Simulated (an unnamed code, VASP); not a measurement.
# GaPO4 (P3_121): VASP beside the unnamed code, part 2 of 2

Aim: how closely do two programs agree when they are given the same cell, functional and k mesh? The cell is taken from a series of runs on this material, whose earlier steps may have relaxed, scaled, displaced or heated it; both programs get it as it stands.

VASP 6.6.1 and the unnamed code.

So far: The starting structure; VASP: relaxation of cell and atoms, r2SCAN.

## 3. The unnamed code: relaxation of cell and atoms, r2SCAN

Level of this step: the unnamed code beside VASP: Kohn-Sham DFT, plane waves, r2SCAN (unnamed code).

The unnamed code runs on its default PAW (the set named soft_2) files.

The same cell, functional, mesh and smearing now go to the unnamed code.

The input, input.yaml:

```yaml
crystal:
  lattice:
    - [4.8963179, 0.0, 0.0]
    - [-2.4481589, 4.2403357, 0.0]
    - [0.0, 0.0, 11.0896951]
  atoms:
    - { symbol: Ga, position: [0.54467265, 0.54467265, 0.5] }
    - { symbol: Ga, position: [0.0, 0.45532735, 0.16666667] }
    - { symbol: Ga, position: [0.45532735, 0.0, 0.83333333] }
    - { symbol: P, position: [0.54515895, 0.54515895, 0.0] }
    - { symbol: P, position: [0.0, 0.45484105, 0.66666667] }
    - { symbol: P, position: [0.45484105, 0.0, 0.33333333] }
    - { symbol: O, position: [0.27423131, 0.4076347, 0.6289035] }
    - { symbol: O, position: [0.5923653, 0.86659661, 0.96223683] }
    - { symbol: O, position: [0.13340339, 0.72576869, 0.29557017] }
    - { symbol: O, position: [0.86659661, 0.5923653, 0.03776317] }
    - { symbol: O, position: [0.72576869, 0.13340339, 0.70442983] }
    - { symbol: O, position: [0.4076347, 0.27423131, 0.3710965] }
    - { symbol: O, position: [0.40833729, 0.32110522, 0.8922647] }
    - { symbol: O, position: [0.67889478, 0.08723207, 0.22559803] }
    - { symbol: O, position: [0.91276793, 0.59166271, 0.55893137] }
    - { symbol: O, position: [0.08723207, 0.67889478, 0.77440197] }
    - { symbol: O, position: [0.59166271, 0.91276793, 0.44106863] }
    - { symbol: O, position: [0.32110522, 0.40833729, 0.1077353] }
basis:
  ecutwfc: 500
  xc_grid: 2
hamiltonian:
  xc: r2scan
kpoints:
  mp_grid: { grid: [6, 6, 3] }
scf:
  occupations: { method: fermi_dirac, width: 0.01 }
  max_iter: 150
output:
  forces: true
  stress: true
relax:
  f_tol: 0.01
  max_steps: 60
  cell: {}
checkpoint:
  write: "../r2scan.run"
  compress: false
  write_wavefunctions: false
  write_every: 100000
```

On the command line:

```sh
dft run input.yaml --threads 1 --pin off --max-ram 2355MiB --backend cpu --events-out ev --progress --plain --runs-dir out
```

Numbers of over 12 decimals in the logs are rounded to 6 here.

The program printed:

```text
Engine: dft, aarch64-unknown-linux-gnu
Pseudopotentials: kind: paw
Pseudopotential: Ga, paw, valence charge 13, recommended cutoff 500 eV (meta_gga), Ga.paw
Pseudopotential: P, paw, valence charge 5, recommended cutoff 500 eV (meta_gga), P.paw
Pseudopotential: O, paw, valence charge 6, recommended cutoff 500 eV (meta_gga), O.paw
Functional definition: r2SCAN
  parameter k0 = 0.174
  parameter k1 = 0.065
  parameter a1 = 4.9479
  exchange = r2scan_x(k0 = k0, k1 = k1, a1 = a1)
  correlation = r2scan_c
Crystal: 18 atoms, lattice volume = 230.245 Å³
Basis set: ecut = 500 eV, 5795 PW (Γ), exchange–correlation on 72×72×162 points (8 copies of the dense FFT grid, shifted against one another)
Bands: 81, of which v1, the nominal top of the filled ones, is band 63 counted from 1 (62 counted from 0)
Symmetry: 6 space group operations
Space group: P3121 (ITA 152), of the structure as read, at distance tolerance 6.1e-5 Å
k-points: 17 of 108 (time reversal used)
Non-local potential: Ga, projectors of the file, l = 0: 2, l = 1: 2, l = 2: 3, l = 3: 1
Non-local potential: P, projectors of the file, l = 0: 2, l = 1: 2, l = 2: 2
Non-local potential: O, projectors of the file, l = 0: 2, l = 1: 2, l = 2: 1
PAW form: soft (Blöchl's): semilocal exchange-correlation on the pseudo side does not see the compensation charge
PAW frozen core: Ga, regenerated for the run's functional (the file was generated under x = pbe(κ = 0.804, μ = 0.219515), c = pbe(β = 0.066725))
PAW frozen core: P, regenerated for the run's functional (the file was generated under x = pbe(κ = 0.804, μ = 0.219515), c = pbe(β = 0.066725))
PAW frozen core: O, regenerated for the run's functional (the file was generated under x = pbe(κ = 0.804, μ = 0.219515), c = pbe(β = 0.066725))
PAW one-centre angular grid: Ga, 590 points (default); XC on 160 Gauss nodes
PAW one-centre angular grid: P, 302 points (default); XC on 160 Gauss nodes
PAW one-centre angular grid: O, 302 points (default); XC on 160 Gauss nodes
Initial density: superposition of atomic densities (neutral atoms: chi_scale 0, normalization atom), corrected by the library's trained network
Initial wavefunctions: pseudopotential atomic-orbital guess
Functional: x = r2scan, c = r2scan; τ floored in thin density (d = 2e-4 eV/Å³)
SCF iter   1: F=—  HF=-20481.384064 eV  |F-HF|=—  |Δ(HF+E_count)|=         —  Δρ=1.03e-2  dr2=1.77e-1  dr2_τ=1.53e0  ethr=1.77e-3  ⟨swp⟩=7.2  Hψ=6577  notcnv=0  defer=55
preconditioner: auto → Resta (q_TF=auto, 2.467 Å⁻¹)  ε∞=3.1  [insulator: Δε(μ)=5.418 eV  Ē_g=18.905 eV  σ=0.010 eV  W_gap=1.00  n_scr=50 (ndim 8)  ℏωp=27.5 eV  f_vac=0.149  D(μ)=0.00/eV (n_scr^D=0)  ε∞_Penn≈3.1]
SCF iter   2: F=—  HF=-20481.714098 eV  |F-HF|=—  |Δ(HF+E_count)|=   3.30e-1  Δρ=5.31e-3  dr2=3.57e-2  dr2_τ=3.43e-3  ethr=1.40e-4  ⟨swp⟩=3.8  Hψ=2893  notcnv=0  defer=210
SCF iter   3: F=—  HF=-20481.712663 eV  |F-HF|=—  |Δ(HF+E_count)|=   1.43e-3  Δρ=2.21e-3  dr2=4.72e-3  dr2_τ=3.74e-4  ethr=2.84e-5  ⟨swp⟩=2.4  Hψ=2138  notcnv=0  defer=74
automatic band count: iteration 3 solves 73 bands in place of 81: the levels show a gap, and the empty bands left out lie too high to hold charge; the band table lists the bands solved (type scf.n_extra_bands for more)
SCF iter   4: F=—  HF=-20481.711960 eV  |F-HF|=—  |Δ(HF+E_count)|=   7.03e-4  Δρ=3.31e-4  dr2=2.18e-4  dr2_τ=7.31e-5  ethr=3.74e-6  ⟨swp⟩=3.1  Hψ=2407  notcnv=0  defer=74
SCF iter   5: F=—  HF=-20481.711958 eV  |F-HF|=—  |Δ(HF+E_count)|=   2.01e-6  Δρ=1.40e-4  dr2=2.89e-5  dr2_τ=5.96e-6  ethr=1.73e-7  ⟨swp⟩=2.0  Hψ=2075  notcnv=0  defer=74
SCF iter   6: F=—  HF=-20481.712320 eV  |F-HF|=—  |Δ(HF+E_count)|=   3.62e-4  Δρ=3.52e-5  dr2=3.00e-6  dr2_τ=2.36e-7  ethr=2.29e-8  ⟨swp⟩=2.1  Hψ=2162  notcnv=0  defer=74
SCF iter   7: F=—  HF=-20481.712321 eV  |F-HF|=—  |Δ(HF+E_count)|=   8.00e-7  Δρ=1.59e-5  dr2=4.96e-7  dr2_τ=4.51e-8  ethr=2.38e-9  ⟨swp⟩=2.0  Hψ=2242  notcnv=0  defer=74
SCF iter   8: F=-20481.712321 eV  HF=-20481.712321 eV  |F-HF|=2.65e-8  |Δ(HF+E_count)|=   3.16e-8  Δρ=5.60e-6  dr2=6.60e-8  dr2_τ=5.72e-9  ethr=7.94e-11  ⟨swp⟩=5.0  Hψ=4900  notcnv=0
SCF 1 converged in 8 iterations: F = -20481.712321 eV  dr2 = 6.60e-8
  greatest PAW one-centre occupation: 0.996 electrons in one spin orbital (limit 2), on the Ga atom at site 2 (counted from 0), in its partial waves of l = 2
relax step   1: F+E_penalty+E_count = -20481.71232058 eV  Δ(F+E_penalty+E_count) = +0.000e0 eV  max|allowed force component| = 2.454e-1 eV/Å  Δτ_max = 0.0000 Å  P = +0.393 GPa  Ω = 230.245 Å³  (8 SCF iters, dr2 threshold 1.00e-7 eV, accepted)
[...]
relax step   2: F+E_penalty+E_count = -20481.71806017 eV  Δ(F+E_penalty+E_count) = -5.740e-3 eV  max|allowed force component| = 1.225e-1 eV/Å  Δτ_max = 0.0033 Å  P = +0.240 GPa  Ω = 230.278 Å³  energy of the carried Pulay correction = -1.930e-5 eV  (4 SCF iters, dr2 threshold 1.80e-6 eV, accepted)
[...]
relax step   3: F+E_penalty+E_count = -20481.71998337 eV  Δ(F+E_penalty+E_count) = -1.923e-3 eV  max|allowed force component| = 7.694e-3 eV/Å  Δτ_max = 0.0038 Å  P = -0.004 GPa  Ω = 230.559 Å³  energy of the carried Pulay correction = -1.845e-4 eV  (5 SCF iters, dr2 threshold 9.38e-7 eV, accepted)
[...]
relax step   4: F+E_penalty+E_count = -20481.72015360 eV  Δ(F+E_penalty+E_count) = -1.702e-4 eV  max|allowed force component| = 8.082e-3 eV/Å  Δτ_max = 0.0000 Å  P = -0.003 GPa  Ω = 230.559 Å³  stress off target by 3.55e-2 GPa  SCF on the basis re-selected at this cell (its energy is not comparable with the rows above)  (5 SCF iters)
basis re-selected at this cell: Δ(F+E_penalty+E_count) = -1.702e-4 eV, ΔP = +0.000 GPa vs the last step (what re-selecting the basis moved, of the pressure what is left beyond the Pulay correction that the steps carried, after the strain that the cell walked since its last selection, with what the two solves' SCF thresholds leave and, on support functions, any second-order correction that the steps lacked; it is no m [...]
SCF converged after 5 iterations
Free energy (F): -20481.720154 eV
Harris-Foulkes:  -20481.720154 eV  (|F-HF|=2.91e-11)
Internal energy: -20481.720154 eV  (E = F + TS)
E sigma→0 (E₀):  -20481.720154 eV
Fermi energy:    5.555078 eV
--- Per-component energies (eV) ---
  E_band       = -712.556614
  E_kinetic    = 2721.719434
  E_local      = -12580.522704  (includes V_loc(G=0)·N_el)
  E_nonlocal   = 1969.118710
  E_hartree    = 5262.786936
  E_xc         = -1242.775356
  E_vxc        = -1647.659737  (∫ρ·V_xc dr)
  E_paw        = -9697.457641  (= ΣΔE_a)
  E_vpaw       = -1804.781063  (= ΣTr[D̂ρ^β])
  E_aug_tail   = 0.012953  (compensation charges beyond the density's cutoff)
  E_vtau       = 103.982257  (kinetic-family band-sum trace: ∫τ·v_τ [+ j·A + Jᵃ·Aᵃ] dr)
  E_ewald      = -6911.987460
  E_core_change = -2.615027  (= ΣΔE_core)
  E_smearing   = -0.000000  (= −TS)
  E_closure    = -0.000000  (closes the sum)
  Σ components = -20481.720154   (vs F -20481.720154, Δ=0.00e0)
--- Forces (eV/Å), atoms counted from 1 ---
  atom   1  Ga    -0.00404117    -0.00699951     0.00000000
  atom   2  Ga    -0.00404117     0.00699951    -0.00000000
  atom   3  Ga     0.00808233    -0.00000000    -0.00000000
  atom   4  P     -0.00042961    -0.00074411     0.00000000
  atom   5  P     -0.00042961     0.00074411     0.00000000
  atom   6  P      0.00085923    -0.00000000    -0.00000000
  atom   7  O     -0.00466219     0.00124901    -0.00488945
  atom   8  O      0.00124943    -0.00466208    -0.00488945
  atom   9  O      0.00341277     0.00341307    -0.00488945
  atom  10  O     -0.00466219    -0.00124900     0.00488945
  atom  11  O      0.00124943     0.00466208     0.00488945
  atom  12  O      0.00341277    -0.00341307     0.00488945
  atom  13  O     -0.00145989     0.00050710     0.00663915
  atom  14  O      0.00029078    -0.00151785     0.00663915
  atom  15  O      0.00116911     0.00101075     0.00663915
  atom  16  O     -0.00145989    -0.00050710    -0.00663915
  atom  17  O      0.00029078     0.00151785    -0.00663915
  atom  18  O      0.00116911    -0.00101075    -0.00663915
  max |Σ_I F_I| component: 1.31e-16 eV/Å
--- Stress (GPa, compression-positive) ---
        0.012724      -0.000000      -0.000000
       -0.000000       0.012724      -0.000000
       -0.000000      -0.000000      -0.035495
  P = ⅓ Tr σ = -0.0033 GPa (-0.033 kbar)
--- Relaxed structure (3 steps of the walk, 3 accepted, 1 SCFs on fresh bases) ---
  F+E_penalty+E_count = -20481.72015360 eV   max|allowed force component| = 8.082e-3 eV/Å   (the final SCF, on the basis selected at the relaxed cell)
  cell:  # Å, volume = 230.5592 Å³
    - [4.901244, -2.889655599856759e-8, 0]
    - [-2.450622, 4.244602, 0]
    - [0, 0, 11.082539]
  atoms:
    - { symbol: Ga, position: [0.544083, 0.544083, 0.5] }
    - { symbol: Ga, position: [-2.775818622516153e-17, 0.455917, 0.166667] }
    - { symbol: Ga, position: [0.455917, 0, 0.833333] }
    - { symbol: P, position: [0.544412, 0.544412, 0] }
    - { symbol: P, position: [2.7745133177498446e-17, 0.455588, 0.666667] }
    - { symbol: P, position: [0.455588, 0, 0.333333] }
    - { symbol: O, position: [0.274363, 0.408077, 0.628528] }
    - { symbol: O, position: [0.591923, 0.866285, 0.961861] }
    - { symbol: O, position: [0.133715, 0.725637, 0.295195] }
    - { symbol: O, position: [0.866285, 0.591923, 0.038139] }
    - { symbol: O, position: [0.725637, 0.133715, 0.704805] }
    - { symbol: O, position: [0.408077, 0.274363, 0.371472] }
    - { symbol: O, position: [0.407964, 0.319617, 0.892012] }
    - { symbol: O, position: [0.680383, 0.088348, 0.225346] }
    - { symbol: O, position: [0.911652, 0.592036, 0.558679] }
    - { symbol: O, position: [0.088348, 0.680383, 0.774654] }
    - { symbol: O, position: [0.592036, 0.911652, 0.441321] }
    - { symbol: O, position: [0.319617, 0.407964, 0.107988] }
```

The job ended after 3.1 min (1 thread of Arm Neoverse V2, shared host).

Reading the cycles: dr2 is the Hartree energy of the density residual (eV), the measure of convergence; HF is the Harris–Foulkes estimate of the energy, which meets the free energy F at convergence.

## 4. Comparison

Known differences besides the potentials themselves: VASP keeps PBE cores, the unnamed code makes them for the functional; the cutoff is 500 eV in the unnamed code and 660 eV in VASP; the unnamed code adds a Pulay correction to the stress that steers its cell, VASP none. Total energies have different zeros and are not compared.

Both answers:

```tsv
quantity	unnamed code	VASP	difference
volume (Å³)	230.56	229.88	+0.30 %
edge a after relaxation, in the typed setting (Å)	4.901	4.896	+0.11 %
edge c after relaxation, in the typed setting (Å)	11.082	11.075	+0.07 %
```

## 5. Summary of results

```json
{"difference in volume (relaxation of cell and atoms, r2SCAN)": "0.30 %"}
```

The difference in volume is 0.30 % (relaxation of cell and atoms, r2SCAN), within the 1.2 % picked in this series as the mark of a large difference, as far as the stopping tolerances let one tell. How closely two codes agree says nothing of how well the functional describes the real material.

[Lines on the potential files, build, host, timing and source positions are cut from VASP's logs without a mark.]

[Logs are printed without paths, hosts, clocks, repeated set-up lines and the standing remarks that a program may print on its own settings, such as how far it seeks lower states.]

[Hosts, paths, dates, database ids (printed as entryN), source tags and the programs' standing remarks are cut or masked in the printed files.]

[VASP runs that did not converge can be left out without a line of their own.]
